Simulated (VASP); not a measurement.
Wanted: the native input for a VASP 6.6.1 run.

| Quantity | Value |
| --- | --- |
| Task | single point |
| Functional | PBEsol |
| Potentials or basis | VASP PAW PBE potentials, release 64 (Rh_pv, Pt) |
| Cutoff | 520 eV |
| k mesh | 12 × 12 × 12 |
| Occupations | gaussian, width 0.1 eV |
| Spin | no spin polarisation |
| Dipole correction | no |
| Further INCAR settings | ALGO = Fast; EDIFF = 1e-06; NBANDS = 30 |

The structure of Pt3Rh lies in POSCAR:

```
Pt3Rh
1.0
    3.9354137973      0.0000000000      0.0000000000
    0.0000000000      3.9354137973      0.0000000000
    0.0000000000      0.0000000000      3.9354137973
Rh Pt
1 3
Direct
    0.5000000000      0.5000000000      0.5000000000
    0.5000000000      0.0000000000      0.0000000000
    0.0000000000      0.5000000000      0.0000000000
    0.0000000000      0.0000000000      0.5000000000
```

The cell comes from a database or a generator and needn't be the stable form of this composition.


The input as run:

INCAR

```
ALGO     = Fast           # electronic algorithm
EDIFF    = 1E-6           # SCF threshold, eV
ENCUT    = 520            # plane-wave cutoff, eV
GGA      = PS             # functional
ISIF     = 2              # what is computed and relaxed
ISMEAR   = 0              # smearing method
LASPH    = True           # aspherical terms in the spheres
LCHARG   = False          # write CHGCAR
LREAL    = False          # projectors in reciprocal space
LWAVE    = False          # write WAVECAR
NBANDS   = 30             # bands
NELM     = 100            # most SCF steps
PREC     = Accurate       # precision mode
SIGMA    = 0.1            # smearing width, eV
```

KPOINTS

```
k-points
0
Gamma
  12 12 12
```

Potentials or basis: VASP PAW PBE potentials, release 64 (Rh_pv, Pt).

Run with:

```sh
$ cat potpaw_PBE.64/Rh_pv/POTCAR potpaw_PBE.64/Pt/POTCAR > POTCAR
$ mpirun -np 1 vasp_std > vasp.out
```

It gave:

The pressure is -10.6 GPa and the band gap on the k mesh is none (metal or under the smearing width).

Caveat: the PAW data sets were made with another functional, which shifts forces and pressure a little.

Run time: 100 s on 1 thread of Intel(R) Xeon(R) Platinum 8488C (Sapphire Rapids), with other jobs on the host, peak memory 0.25 GiB.
